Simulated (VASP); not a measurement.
# CsGeBr3 (R3m) in VASP: notebook

Runs on CsGeBr3. Level: PBEsol. Tasks: single point.

Everything below comes from runs of VASP 6.6.1. Logs are shortened: lines on timing, memory, paths and dates and some standing lists are left out, and cuts for length are marked.

## 1. The cell of the first run

The structure is trigonal, space group R3m (No. 160). Conventional cell: a = 7.939 Å, b = 7.939 Å, c = 9.972 Å, α = 90.00°, β = 90.00°, γ = 120.00°. Within 5.3 Å of Cs (site symmetry 3m) lie 12 Br at 3.97 to 4.08 Å and 8 Ge at 4.74 to 5.23 Å. Within 3.4 Å of Ge (site symmetry 3m) lie 6 Br at 2.54 to 3.14 Å. Br (site symmetry m) has 2 Ge at 2.54 to 3.14 Å within 3.4 Å.

## 2. Single point, PBEsol

The input, INCAR:

```
SYSTEM = CsGeBr3
ALGO = Normal
EDIFF = 1E-6
ENCUT = 500
GGA = PS
GGA_COMPAT = .False.
ISIF = 2
ISMEAR = 0
LASPH = .True.
LCHARG = .False.
LREAL = .False.
LWAVE = .False.
NBANDS = 30
NELM = 120
PREC = Accurate
SIGMA = 0.05
```

The input, KPOINTS:

```
k-points
0
Gamma
  4 4 4
  0 0 0
```

The input, POSCAR:

```
CsGeBr3
1.0
    3.9692830000      2.2916670000      3.3238524367
   -3.9692830000      2.2916670000      3.3238524367
    0.0000000000     -4.5833330000      3.3238524367
Cs Ge Br
1 1 3
Direct
    0.0013040000      0.0013040000      0.0013040000
    0.4770830000      0.4770830000      0.4770830000
    0.0286680000      0.5054720000      0.5054720000
    0.5054720000      0.5054720000      0.0286680000
    0.5054720000      0.0286680000      0.5054720000
```

Potentials or basis: VASP PAW PBE potentials, release 64 (Cs_sv, Ge_d, Br).

Command:

```
$ cat potpaw_PBE.64/Cs_sv/POTCAR potpaw_PBE.64/Ge_d/POTCAR potpaw_PBE.64/Br/POTCAR > POTCAR
$ mpirun -np 1 vasp_std > vasp.out
```

OUTCAR:

```text
SYSTEM = CsGeBr3
   EDIFF = 1E-6
   ENCUT = 500
   GGA = PS
   ISIF = 2
   ISMEAR = 0
   LASPH = .True.
   LREAL = .False.
   NELM = 120
   PREC = Accurate

 ion  position               nearest neighbor table
   1  0.001  0.001  0.001-
   2  0.477  0.477  0.477-   4 2.54   3 2.54   5 2.54
   3  0.029  0.505  0.505-   2 2.54
   4  0.505  0.505  0.029-   2 2.54
   5  0.505  0.029  0.505-   2 2.54

  LATTYP: Found a trigonal (rhomboedric) cell.
 ALAT       =     5.6617079057
 COS(alpha) =     0.0169871497

  Lattice vectors:

 A1 = (   3.9692830000,   2.2916670000,   3.3238524367)
 A2 = (  -3.9692830000,   2.2916670000,   3.3238524367)
 A3 = (   0.0000000000,  -4.5833330000,   3.3238524367)

Analysis of symmetry for initial positions (statically):
=====================================================================
 Subroutine PRICEL returns:
 Original cell was already a primitive cell.

 Routine SETGRP: Setting up the symmetry group for a
 trigonal (rhombohedral) supercell.

 Subroutine GETGRP returns: Found  6 space group operations
 (whereof  6 operations were pure point group operations)
 out of a pool of 12 trial point group operations.

The static configuration has the point symmetry C_3v.

Analysis of symmetry for dynamics (positions and initial velocities):
=====================================================================
 Subroutine PRICEL returns:
 Original cell was already a primitive cell.

 Routine SETGRP: Setting up the symmetry group for a
 trigonal (rhombohedral) supercell.

 Subroutine GETGRP returns: Found  6 space group operations
 (whereof  6 operations were pure point group operations)
 out of a pool of 12 trial point group operations.

The dynamic configuration has the point symmetry C_3v.

 Subroutine INISYM returns: Found  6 space group operations
 (whereof  6 operations are pure point group operations),
 and found     1 'primitive' translations

----------------------------------------------------------------------------------------

                                     Primitive cell

  volume of cell :     181.4080

  direct lattice vectors                    reciprocal lattice vectors
[... 78 lines left out ...]
   LASPH  =      T    aspherical Exc in radial PAW
   ENCUT  =  500.0 eV  36.75 Ry    6.06 a.u.  10.32 10.32 10.32*2*pi/ulx,y,z
   NELM   =    120;   NELMIN=  2; NELMDL= -5     # of ELM steps
   EDIFF  = 0.1E-05   stopping-criterion for ELM
   LREAL  =      F    real-space projection
   EDIFFG = 0.1E-04   stopping-criterion for IOM
   NSW    =      0    number of steps for IOM
   IBRION =     -1    ionic relax: 0-MD 1-quasi-New 2-CG
   NFREE  =      0    steps in history (QN), initial steepest desc. (CG)
   ISIF   =      2    stress and relaxation
   ISYM   =      2    0-nonsym 1-usesym 2-fastsym
   POTIM  = 0.5000    time-step for ionic-motion
   TEBEG  =    0.0;   TEEND  =   0.0 temperature during run
   PSTRESS=    0.0 pullay stress
   NELECT =      44.0000    total number of electrons
   NUPDOWN=      -1.0000    fix difference up-down
   EMIN   =  10.00;   EMAX   =-10.00  energy-range for DOS
   EFERMI =   0.00;   METHOD = LEGACY
   ISMEAR =     0;   SIGMA  =   0.05  broadening in eV -4-tet -1-fermi 0-gaus
   EFERMI_NEDOS =   21; number of points for ismear=-14 and -15
   IALGO  =     38    algorithm
   IMIX   =      4    mixing-type and parameters
     AMIX     =   0.40;   BMIX     =  1.00
     AMIX_MAG =   1.60;   BMIX_MAG =  1.00
  volume/ion in A,a.u.               =      36.28       244.84
  Fermi-wavevector in a.u.,A,eV,Ry     =   1.020956  1.929326 14.182040  1.042351
  Thomas-Fermi vector in A             =   2.154554
   LORBIT       =      0    0 simple, 1 ext, 2 COOP (PROOUT), +10 PAW based schemes
   GGA     = PS    functional components
   LHFCALC =     F    Hartree Fock is set to
   AEXX    =    0.0000 exact exchange contribution
   IVDW    =     0    specifies the selected vdW correction
   LEPSILON=     F    determine dielectric tensor
   LRPA    =     F    only Hartree local field effects (RPA)
 non-spin polarized calculation
 Gauss-broadening in eV      SIGMA  =   0.05
  energy-cutoff  :      500.00
  volume of cell :      181.41
 maximum number of plane-waves:      4656
 NGX is ok and might be reduce to    42
   NGX = 21   NGY = 21   NGZ = 21

 number of electron      43.9999981 magnetization

 Free energy of the ion-electron system (eV)
  ---------------------------------------------------
  ext. energy  EPLUGINS =         0.00000000
  ---------------------------------------------------
  free energy    TOTEN  =       -16.96667453 eV

  energy without entropy =      -16.96667453  energy(sigma->0) =      -16.96667453

 E-fermi :   1.6400     XC(G=0):  -8.0963

 val. band max:        1.3396953138   @ k =   0.5000   0.5000   0.5000
 cond. band min:       2.4310585469   @ k =   0.5000   0.5000   0.5000
 fundamental gap:      1.0913632331
 Fermi energy:         1.6400298740

 k-point     1 :       0.0000    0.0000    0.0000
  band No.  band energies     occupation
      1     -23.5174      2.00000
      2     -23.5174      2.00000
      3     -23.4947      2.00000
      4     -23.4947      2.00000
      5     -23.4830      2.00000
      6     -20.1320      2.00000
[... 418 lines left out ...]
     29       6.3299      0.00000
     30       7.7511      0.00000

------------------------ aborting loop because EDIFF is reached ----------------------------------------

  FORCE on cell =-STRESS in cart. coord.  units (eV):
  Direction    XX          YY          ZZ          XY          YZ          ZX
  --------------------------------------------------------------------------------------
  -------------------------------------------------------------------------------------
  Total       -0.6053887     -0.6053887     -0.4739975      0.0000000     -0.0000000      0.0000000
  in kB       -5.3467314     -5.3467316     -4.1862981      0.0000000     -0.0000004      0.0000000
  external PRESSURE =      -4.9599204 kB  Pullay stress =       0.0000000 kB

 VOLUME and BASIS-vectors are now :
 -----------------------------------------------------------------------------
  energy-cutoff  :      500.00
  volume of cell :      181.41
      direct lattice vectors                 reciprocal lattice vectors
     3.969283000  2.291667000  3.323852437     0.125967335  0.072727273  0.100285231
    -3.969283000  2.291667000  3.323852437    -0.125967335  0.072727273  0.100285231
     0.000000000 -4.583333000  3.323852437     0.000000000 -0.145454545  0.100285253

 POSITION                                       TOTAL-FORCE (eV/Angst)
 -----------------------------------------------------------------------------------
      0.00000      0.00000      0.01300         0.000000      0.000000      0.000602
      0.00000      0.00000      4.75726         0.000000      0.000000      0.113775
     -1.89257     -1.09268      3.45552        -0.029902     -0.017264     -0.038126
      0.00000      2.18535      3.45552         0.000000      0.034527     -0.038126
      1.89257     -1.09268      3.45552         0.029902     -0.017264     -0.038126
 -----------------------------------------------------------------------------------
    total drift:                                0.000000     -0.000010      0.001546

  FREE ENERGIE OF THE ION-ELECTRON SYSTEM (eV)
  ---------------------------------------------------
  free  energy   TOTEN  =       -16.9666745333 eV

  energy  without entropy=      -16.9666745333  energy(sigma->0) =      -16.96667453
```

It took 70 s on 1 thread of Intel Xeon 8481C, shared host; peak memory 0.29 GiB.

Results:

```yaml
Free_energy: -16.9667 eV
Pressure: -0.5 GPa
Largest_force: 0.114 eV/Å
Band_gap_on_the_k_mesh: 1.09 eV
```

Forces in eV/Å, atoms in the order of the input:
```
Cs   0.000  0.000  0.001
Ge   0.000  0.000  0.114
Br  -0.030 -0.017 -0.038
Br   0.000  0.035 -0.038
Br   0.030 -0.017 -0.038
```

Stress tensor (GPa, compression positive):
```
-0.53  0.00  0.00
 0.00 -0.53  0.00
 0.00  0.00 -0.42
```

Caveat: the PAW data sets were made with another functional, which shifts forces and pressure a little; spin-orbit coupling is left out, which moves the levels of the heavy elements. A k mesh can miss the band edges.

## 3. Single point, PBEsol

This run uses another cell than the first one, of 36.04 Å³/atom.

The input, INCAR:

```
SYSTEM = CsGeBr3
ALGO = Normal ; EDIFF = 1E-6
ENCUT = 500 ; GGA = PS
GGA_COMPAT = .FALSE. ; ISIF = 2
ISMEAR = 0 ; LASPH = .TRUE.
LCHARG = .FALSE. ; LREAL = .FALSE.
LWAVE = .FALSE. ; NBANDS = 30
NELM = 120 ; PREC = Accurate
SIGMA = 0.05
```

The input, KPOINTS:

```
k-points
0
G
  4 4 4
  0 0 0
```

Changes to POSCAR since step 2:

```diff
@@ -2,5 +2,5 @@
 1.0
-    3.9692830000      2.2916670000      3.3238524367
-   -3.9692830000      2.2916670000      3.3238524367
-    0.0000000000     -4.5833330000      3.3238524367
+    3.9692830000      2.2916670000      3.3016193100
+   -3.9692830000      2.2916670000      3.3016193100
+    0.0000000000     -4.5833330000      3.3016193100
 Cs Ge Br
```

Potentials or basis: VASP PAW PBE potentials, release 64 (Cs_sv, Ge_d, Br).

Command:

```
$ cat potpaw_PBE.64/Cs_sv/POTCAR potpaw_PBE.64/Ge_d/POTCAR potpaw_PBE.64/Br/POTCAR > POTCAR
$ mpirun -np 1 vasp_std > vasp.out
```

Run time: 52 s. Hardware: 1 thread of Intel Xeon 8481C, shared host; peak memory 0.29 GiB.

Results (log left out):

| Quantity | Value |
| --- | --- |
| Free energy | -16.9690 eV |
| Pressure | -0.4 GPa |
| Largest force | 0.167 eV/Å |
| Band gap on the k mesh | 1.05 eV |

Forces in eV/Å, atoms in the order of the input:
```
Cs   0.000  0.000  0.002
Ge   0.000  0.000  0.167
Br  -0.044 -0.026 -0.056
Br   0.000  0.051 -0.056
Br   0.044 -0.026 -0.056
```

Stress tensor (GPa, compression positive):
```
-0.43  0.00  0.00
 0.00 -0.43  0.00
 0.00  0.00 -0.25
```

Levels at points of the mesh, in eV from the valence-band top:
| k point | band 20 | band 21 | band 22 | band 23 | band 24 | band 25 |
| --- | --- | --- | --- | --- | --- | --- |
| (0.00, 0.00, 0.00) | -2.31 | -2.31 | -2.22 | 2.85 | 3.74 | 3.74 |
| (0.50, 0.00, 0.00) | -2.55 | -2.46 | -1.63 | 2.06 | 4.40 | 4.53 |
| (0.50, 0.50, 0.00) | -2.63 | -1.94 | -0.79 | 1.58 | 1.77 | 4.59 |
| (0.50, 0.50, 0.50) | -1.94 | -1.91 | 0.00 | 1.05 | 1.28 | 1.28 |

Caveat: the PAW data sets were made with another functional, which shifts forces and pressure a little; spin-orbit coupling is left out, which moves the levels of the heavy elements.

[end of part 1 of 2]
